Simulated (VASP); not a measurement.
A run of VASP 6.6.1 is set up as follows.

POSCAR

```
ZrMo16S36
1.0
    9.3669868000      0.0000000800      0.0000000000
   -4.6834934700      8.1120484800      0.0000000000
    0.0000000000      0.0000000000     12.0827026900
Mo Zr S
16 1 36
Direct
    0.2207579700      0.1124901000      0.2502994000
    0.2203382600      0.4458437400      0.2501540800
    0.1201140800      0.5612904200      0.7506073400
    0.2204945300      0.7789030900      0.2500313900
    0.1110454500      0.8845676700      0.7504447900
    0.5534858100      0.1120198400      0.2500816000
    0.4555743200      0.2163713400      0.7490521400
    0.5540002300      0.4454269600      0.2501787500
    0.5542059900      0.7791570500      0.2500858800
    0.4499716900      0.8927887600      0.7510065100
    0.8872524500      0.1121023000      0.2500823400
    0.7726760600      0.2151443100      0.7503704300
    0.8872051100      0.4464111200      0.2502054800
    0.7742287300      0.5527361300      0.7484900400
    0.8870649400      0.7787852600      0.2500736800
    0.7686696000      0.8809054600      0.7512053300
    0.1245221700      0.2382558600      0.7511411900
    0.2307333300      0.1070888100      0.6185315800
    0.1095790500      0.2238107400      0.3817867700
    0.2312726700      0.1067765000      0.8827869800
    0.1101120200      0.2234173900      0.1187645300
    0.2218470600      0.4525395100      0.6071749400
    0.1097365300      0.5565859700      0.3818198800
    0.2189347200      0.4533081900      0.8957051200
    0.1094880200      0.5561862000      0.1186373600
    0.2247497800      0.7784512100      0.6193239500
    0.1094447000      0.8894430300      0.3814009700
    0.2240198100      0.7784966600      0.8815471000
    0.1097447900      0.8902849200      0.1186829600
    0.5597935500      0.1071352700      0.6138316400
    0.4437093500      0.2236654600      0.3820125500
    0.5589486800      0.1099544700      0.8864873200
    0.4433676300      0.2233130200      0.1182269700
    0.5527969600      0.4352046300      0.6190366900
    0.4433570600      0.5565462000      0.3812821600
    0.5444716300      0.4404295700      0.8704507600
    0.4432086100      0.5565291700      0.1189120100
    0.5480003900      0.7673612300      0.6265827500
    0.4430701400      0.8896967200      0.3817291300
    0.5507835500      0.7741407300      0.8795782800
    0.4435758700      0.8896762900      0.1183741200
    0.8851505500      0.1061170200      0.6187187600
    0.7764637300      0.2232608500      0.3814912300
    0.8846251300      0.1068444600      0.8829640700
    0.7767748400      0.2234337300      0.1189004000
    0.8928694500      0.4430064400      0.6237126000
    0.7755256600      0.5561753500      0.3821086700
    0.8902260100      0.4435854300      0.8762157300
    0.7757371300      0.5562609200      0.1184088400
    0.8865549900      0.7751571300      0.6195102100
    0.7761098700      0.8896850100      0.3816385700
    0.8852966900      0.7729254000      0.8807236200
    0.7761327300      0.8895649000      0.1184948500
```

Contents of INCAR.step1:

```
PREC = Accurate
ENCUT = 440
ISMEAR = -1
SIGMA = 0.01
LREAL = Auto
LASPH = T
NELM = 120
NBANDS = 258
NELECT = 456.0
GGA = PE
ALGO = Normal
EDIFF = 1E-5
LWAVE = T
LCHARG = F
GGA_COMPAT = F
```

File INCAR.step2:

```
PREC = Accurate
ENCUT = 440
EDIFF = 1E-6
ISMEAR = -1
SIGMA = 0.01
LREAL = Auto
LASPH = T
NELM = 120
ALGO = Normal
ISIF = 2
LWAVE = F
LCHARG = F
METAGGA = R2SCAN
LMIXTAU = T
NBANDS = 258
NELECT = 456.0
ISTART = 1
GGA_COMPAT = F
```

KPOINTS

```
Automatic mesh
0
Gamma
  1 1 1
  0.25 0.25 0.25
```

Potentials or basis: VASP PAW PBE potentials, release 64 (Mo_sv, Zr_sv, S).

Command:

```console
$ cat potpaw_PBE.64/Mo_sv/POTCAR potpaw_PBE.64/Zr_sv/POTCAR potpaw_PBE.64/S/POTCAR > POTCAR
$ cp INCAR.step1 INCAR
$ mpirun -np 1 vasp_std > vasp.out
$ cp INCAR.step2 INCAR
$ mpirun -np 1 vasp_std > vasp.out
```

(1) Estimate the largest force.

## Answers

(1) 0.388 eV/Å.

Caveat: the k points lie up to 0.77 Å⁻¹ apart; the cell carries a net charge on a neutralising background, which shifts energy and pressure; the PAW data sets were made with another functional, which shifts forces and pressure a little.

Timing: the r2SCAN single point behind this (53 atoms in its input) needed 76 min of wall time on one MPI rank of Intel Xeon Platinum 8488C (Sapphire Rapids). The host was shared with other jobs, which can slow a run.
